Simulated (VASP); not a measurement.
# YIn3 (Pm-3m) in VASP: electric field gradients with r2SCAN

Aim: the electric field gradients of YIn3 with r2SCAN.

Everything below comes from runs of VASP 6.6.1. Logs are shortened: lines on timing, memory, paths and dates and some standing lists are left out, and cuts for length are marked.

### 1 The cell of the first run

Symmetry: Pm-3m, No. 221, cubic system. Conventional cell: a = 4.626 Å, b = 4.626 Å, c = 4.626 Å, α = 90.00°, β = 90.00°, γ = 90.00°. Y (site symmetry m-3m) has 12 In at 3.27 Å within 4.3 Å. In (site symmetry 4/mmm) has 4 Y at 3.27 Å and 8 In at 3.27 Å within 4.3 Å.

### 2 Electric field gradients, r2SCAN

File POSCAR:

```
YIn3
1.0
    4.6256449200      0.0000000000      0.0000000000
    0.0000000000      4.6256449200      0.0000000000
    0.0000000000      0.0000000000      4.6256449200
Y In
1 3
Direct
    0.0000000000      0.0000000000      0.0000000000
    0.0000000000      0.5000000000      0.5000000000
    0.5000000000      0.5000000000      0.0000000000
    0.5000000000      0.0000000000      0.5000000000
```

File INCAR.step1:

```
PREC     = Accurate       # precision mode
ENCUT    = 520            # plane-wave cutoff, eV
ISMEAR   = -1             # smearing method
SIGMA    = 0.05           # smearing width, eV
LREAL    = F              # projectors in reciprocal space
LASPH    = T              # aspherical terms in the spheres
NELM     = 100            # most SCF steps
NBANDS   = 33             # bands
GGA      = PE             # functional
ALGO     = Normal         # electronic algorithm
EDIFF    = 1E-4           # SCF threshold, eV
LWAVE    = T              # write WAVECAR
LCHARG   = F              # write CHGCAR
```

File INCAR.step2:

```
PREC     = Accurate       # precision mode
ENCUT    = 520            # plane-wave cutoff, eV
EDIFF    = 1E-8           # SCF threshold, eV
ISMEAR   = -1             # smearing method
SIGMA    = 0.05           # smearing width, eV
LREAL    = F              # projectors in reciprocal space
LASPH    = T              # aspherical terms in the spheres
NELM     = 100            # most SCF steps
ALGO     = Normal         # electronic algorithm
ISIF     = 2              # what is computed and relaxed
LWAVE    = F              # write WAVECAR
LCHARG   = F              # write CHGCAR
METAGGA  = R2SCAN         # meta-GGA
LMIXTAU  = T            
LEFG     = T            
NBANDS   = 33             # bands
ISTART   = 1
```

File KPOINTS:

```
Automatic mesh
0
Gamma
  8 8 8
```

Potentials or basis: VASP PAW PBE potentials, release 64 (Y_sv, In_d).

The run is started by

```console
> cat potpaw_PBE.64/Y_sv/POTCAR potpaw_PBE.64/In_d/POTCAR > POTCAR
> cp INCAR.step1 INCAR
> mpirun -np 1 vasp_std > vasp.out
> cp INCAR.step2 INCAR
> mpirun -np 1 vasp_std > vasp.out
```

OUTCAR:

```text
PREC = Accurate
   ENCUT = 520
   EDIFF = 1E-8
   ISMEAR = -1
   LREAL = F
   LASPH = T
   NELM = 100
   ISIF = 2
   METAGGA = R2SCAN
   ISTART = 1

 ion  position               nearest neighbor table
   1  0.000  0.000  0.000-   2 3.27   3 3.27   4 3.27   2 3.27   4 3.27   2 3.27   3 3.27   2 3.27
                             3 3.27   4 3.27   4 3.27   3 3.27
   2  0.000  0.500  0.500-   1 3.27   3 3.27   4 3.27   1 3.27   3 3.27   1 3.27   4 3.27   1 3.27
                             3 3.27   4 3.27   3 3.27   4 3.27
   3  0.500  0.500  0.000-   1 3.27   2 3.27   4 3.27   2 3.27   4 3.27   1 3.27   4 3.27   4 3.27
                             1 3.27   2 3.27   2 3.27   1 3.27
   4  0.500  0.000  0.500-   1 3.27   2 3.27   3 3.27   1 3.27   3 3.27   2 3.27   3 3.27   3 3.27
                             1 3.27   2 3.27   1 3.27   2 3.27

  LATTYP: Found a simple cubic cell.
 ALAT       =     4.6256449200

  Lattice vectors:

 A1 = (   4.6256449200,   0.0000000000,   0.0000000000)
 A2 = (   0.0000000000,   4.6256449200,   0.0000000000)
 A3 = (   0.0000000000,   0.0000000000,   4.6256449200)

Analysis of symmetry for initial positions (statically):
=====================================================================
 Subroutine PRICEL returns:
 Original cell was already a primitive cell.

 Routine SETGRP: Setting up the symmetry group for a
 simple cubic supercell.

 Subroutine GETGRP returns: Found 48 space group operations
 (whereof 48 operations were pure point group operations)
 out of a pool of 48 trial point group operations.

The static configuration has the point symmetry O_h .

Analysis of symmetry for dynamics (positions and initial velocities):
=====================================================================
 Subroutine PRICEL returns:
 Original cell was already a primitive cell.

 Routine SETGRP: Setting up the symmetry group for a
 simple cubic supercell.

 Subroutine GETGRP returns: Found 48 space group operations
 (whereof 48 operations were pure point group operations)
 out of a pool of 48 trial point group operations.

The dynamic configuration has the point symmetry O_h .

 Subroutine INISYM returns: Found 48 space group operations
 (whereof 48 operations are pure point group operations),
 and found     1 'primitive' translations

----------------------------------------------------------------------------------------

                                     Primitive cell

  volume of cell :      98.9730

  direct lattice vectors                    reciprocal lattice vectors
     4.625644920  0.000000000  0.000000000     0.216186071  0.000000000  0.000000000
     0.000000000  4.625644920  0.000000000     0.000000000  0.216186071  0.000000000
     0.000000000  0.000000000  4.625644920     0.000000000  0.000000000  0.216186071

  length of vectors
     4.625644920  4.625644920  4.625644920     0.216186071  0.216186071  0.216186071

  position of ions in fractional coordinates (direct lattice)
     0.000000000  0.000000000  0.000000000
     0.000000000  0.500000000  0.500000000
     0.500000000  0.500000000  0.000000000
     0.500000000  0.000000000  0.500000000

  ion indices of the primitive-cell ions
   primitive index   ion index
                 1           1
                 2           2
                 3           3
                 4           4

----------------------------------------------------------------------------------------

 KPOINTS: Automatic mesh

Automatic generation of k-mesh.
 Grid dimensions read from file:
 generate k-points for:    8    8    8

 Generating k-lattice:

  Cartesian coordinates                     Fractional coordinates (reciprocal lattice)
     0.027023259  0.000000000  0.000000000     0.125000000  0.000000000  0.000000000
[... 46 lines left out ...]
   ions per type =               1   3
   NGX,Y,Z   is equivalent  to a cutoff of  12.94, 12.94, 12.94 a.u.
   NGXF,Y,Z  is equivalent  to a cutoff of  25.88, 25.88, 25.88 a.u.
 SYSTEM =  unknown system
   PREC   = accura    normal or accurate (medium, high low for compatibility)
   ISTART =      1    job   : 0-new  1-cont  2-samecut
   ICHARG =      0    charge: 1-file 2-atom 10-const
   ISPIN  =      1    spin polarized calculation?
   LNONCOLLINEAR =      F non collinear calculations
   LSORBIT =      F    spin-orbit coupling
   LASPH  =      T    aspherical Exc in radial PAW
   ENCUT  =  520.0 eV  38.22 Ry    6.18 a.u.   8.60  8.60  8.60*2*pi/ulx,y,z
   NELM   =    100;   NELMIN=  2; NELMDL=  0     # of ELM steps
   EDIFF  = 0.1E-07   stopping-criterion for ELM
   LREAL  =      F    real-space projection
   EDIFFG = 0.1E-06   stopping-criterion for IOM
   NSW    =      0    number of steps for IOM
   IBRION =     -1    ionic relax: 0-MD 1-quasi-New 2-CG
   NFREE  =      0    steps in history (QN), initial steepest desc. (CG)
   ISIF   =      2    stress and relaxation
   ISYM   =      2    0-nonsym 1-usesym 2-fastsym
   POTIM  = 0.5000    time-step for ionic-motion
   TEBEG  =    0.0;   TEEND  =   0.0 temperature during run
   PSTRESS=    0.0 pullay stress
   NELECT =      50.0000    total number of electrons
   NUPDOWN=      -1.0000    fix difference up-down
   EMIN   =  10.00;   EMAX   =-10.00  energy-range for DOS
   EFERMI =   0.00;   METHOD = LEGACY
   ISMEAR =    -1;   SIGMA  =   0.05  broadening in eV -4-tet -1-fermi 0-gaus
   EFERMI_NEDOS =   21; number of points for ismear=-14 and -15
   IALGO  =     38    algorithm
   IMIX   =      4    mixing-type and parameters
     AMIX     =   0.40;   BMIX     =  1.00
     AMIX_MAG =   1.60;   BMIX_MAG =  1.00
  volume/ion in A,a.u.               =      24.74       166.98
  Fermi-wavevector in a.u.,A,eV,Ry     =   1.303845  2.463909 23.130055  1.700011
  Thomas-Fermi vector in A             =   2.434820
   LORBIT       =      0    0 simple, 1 ext, 2 COOP (PROOUT), +10 PAW based schemes
   METAGGA = R2SCAN    functional components
   LHFCALC =     F    Hartree Fock is set to
   AEXX    =    0.0000 exact exchange contribution
   IVDW    =     0    specifies the selected vdW correction
   LEPSILON=     F    determine dielectric tensor
   LRPA    =     F    only Hartree local field effects (RPA)
 non-spin polarized calculation
  energy-cutoff  :      520.00
  volume of cell :       98.97
 maximum number of plane-waves:      2685
 NGX is ok and might be reduce to    36
   NGX = 17   NGY = 17   NGZ = 17

 number of electron      49.9999952 magnetization

 Free energy of the ion-electron system (eV)
  ---------------------------------------------------
  ext. energy  EPLUGINS =         0.00000000
  ---------------------------------------------------
  free energy    TOTEN  =       -90.16819740 eV

  energy without entropy =      -90.15846283  energy(sigma->0) =      -90.16333011

 E-fermi :   7.3582     XC(G=0): -11.4018

 val. band max:        7.2955888995   @ k =   0.3750   0.1250   0.1250
 cond. band min:       7.3617955526   @ k =   0.2500   0.0000   0.0000
 fundamental gap:      0.0662066531
 Fermi energy:         7.3581576893

 k-point     1 :       0.0000    0.0000    0.0000
  band No.  band energies     occupation
      1     -37.0793      2.00000
      2     -16.4439      2.00000
      3     -16.4439      2.00000
      4     -16.4439      2.00000
      5      -8.0409      2.00000
      6      -8.0409      2.00000
[... 853 lines left out ...]
     32      12.5257      0.00000
     33      12.5399      0.00000

 [... further k-points ...]

------------------------ aborting loop because EDIFF is reached ----------------------------------------

  FORCE on cell =-STRESS in cart. coord.  units (eV):
  Direction    XX          YY          ZZ          XY          YZ          ZX
  --------------------------------------------------------------------------------------
  -------------------------------------------------------------------------------------
  Total       -0.2023419     -0.2023419     -0.2023419      0.0000000     -0.0000000      0.0000000
  in kB       -3.2755150     -3.2755150     -3.2755150      0.0000000     -0.0000000      0.0000000
  external PRESSURE =      -3.2755150 kB  Pullay stress =       0.0000000 kB

 VOLUME and BASIS-vectors are now :
 -----------------------------------------------------------------------------
  energy-cutoff  :      520.00
  volume of cell :       98.97
      direct lattice vectors                 reciprocal lattice vectors
     4.625644920  0.000000000  0.000000000     0.216186071  0.000000000  0.000000000
     0.000000000  4.625644920  0.000000000     0.000000000  0.216186071  0.000000000
     0.000000000  0.000000000  4.625644920     0.000000000  0.000000000  0.216186071

 POSITION                                       TOTAL-FORCE (eV/Angst)
 -----------------------------------------------------------------------------------
      0.00000      0.00000      0.00000         0.000000      0.000000      0.000000
      0.00000      2.31282      2.31282         0.000000      0.000000      0.000000
      2.31282      2.31282      0.00000         0.000000      0.000000      0.000000
      2.31282      0.00000      2.31282         0.000000      0.000000      0.000000
 -----------------------------------------------------------------------------------
    total drift:                                0.000000      0.000000      0.000000

  FREE ENERGIE OF THE ION-ELECTRON SYSTEM (eV)
  ---------------------------------------------------
  free  energy   TOTEN  =       -90.1681973961 eV

  energy  without entropy=      -90.1584628294  energy(sigma->0) =      -90.16333011

 Electric field gradients (V/A^2)
---------------------------------------------------------------------
 ion       V_xx      V_yy      V_zz      V_xy      V_xz      V_yz
---------------------------------------------------------------------
   1       0.000     0.000    -0.000     0.000     0.000     0.000
   2     115.288   -57.644   -57.644     0.000     0.000    -0.000
   3     -57.644   -57.644   115.288     0.000    -0.000     0.000
   4     -57.644   115.288   -57.644    -0.000    -0.000     0.000
---------------------------------------------------------------------

 Electric field gradients after diagonalization (V/A^2)
 (convention: |V_zz| > |V_xx| > |V_yy|)
----------------------------------------------------------------------
 ion       V_xx      V_yy      V_zz     asymmetry (V_yy - V_xx)/ V_zz
----------------------------------------------------------------------
   1       0.000     0.000    -0.000       0.195
   2     -57.644   -57.644   115.288       0.000
   3     -57.644   -57.644   115.288       0.000
   4     -57.644   -57.644   115.288       0.000
----------------------------------------------------------------------

           NMR quadrupolar parameters

 Cq : quadrupolar parameter    Cq=e*Q*V_zz/h
 eta: asymmetry parameters     (V_yy - V_xx)/ V_zz
 Q  : nuclear electric quadrupole moment in mb (millibarn)
----------------------------------------------------------------------
 ion       Cq(MHz)       eta       Q (mb)
----------------------------------------------------------------------
   1      -0.000       0.195       1.000
   2       0.279       0.000       1.000
   3       0.279       0.000       1.000
   4       0.279       0.000       1.000
----------------------------------------------------------------------
```

Wall time 13 min (1 thread of Intel Xeon Platinum 8175M at 2.50GHz (Skylake/Cascade Lake), shared host); peak memory 0.29 GiB.

What came out:

- Free energy: -90.1682 eV
- Pressure: -0.3 GPa
- Band gap on the k mesh: zero (bands 25 and 26 overlap by 3.00 eV)
- Largest electric field gradient by atom: Y +0.0; In +115.3 V/Å²

Levels at points of the mesh, in eV from the Fermi level:
```
           k point  band 21  band 22  band 23  band 24  band 25  band 26  band 27  band 28  band 29  band 30
(0.00, 0.00, 0.00)    -2.93    -2.93    -1.80    -1.80    -1.80     2.18     2.18     2.18     3.06     3.88
(0.50, 0.00, 0.00)    -7.29    -1.57    -1.57    -1.41    -1.06     1.35     1.35     1.92     2.25     2.55
(0.50, 0.50, 0.00)    -5.80    -5.80    -3.97    -0.41    -0.41     1.40     1.87     2.59     2.75     2.78
(0.50, 0.50, 0.50)    -5.17    -5.17    -3.85    -2.69    -2.69    -2.69     2.15     3.21     3.21     4.51
```

Electric field gradients, principal values (V/Å²):
```
atom    least   middle  greatest (by size)
 1 Y    0.000    0.000               0.000
2 In  -57.644  -57.644             115.288
3 In  -57.644  -57.644             115.288
4 In  -57.644  -57.644             115.288
```

Caveat: without QUAD_EFG the Cq values of the log hold for a quadrupole moment of 1 mb, not for the nuclei; the PAW data sets were made with another functional, which shifts forces and pressure a little; spin-orbit coupling is left out, which moves the levels of the heavy elements.

The gap in the log of VASP goes by the Fermi energy; the results here count the filled bands.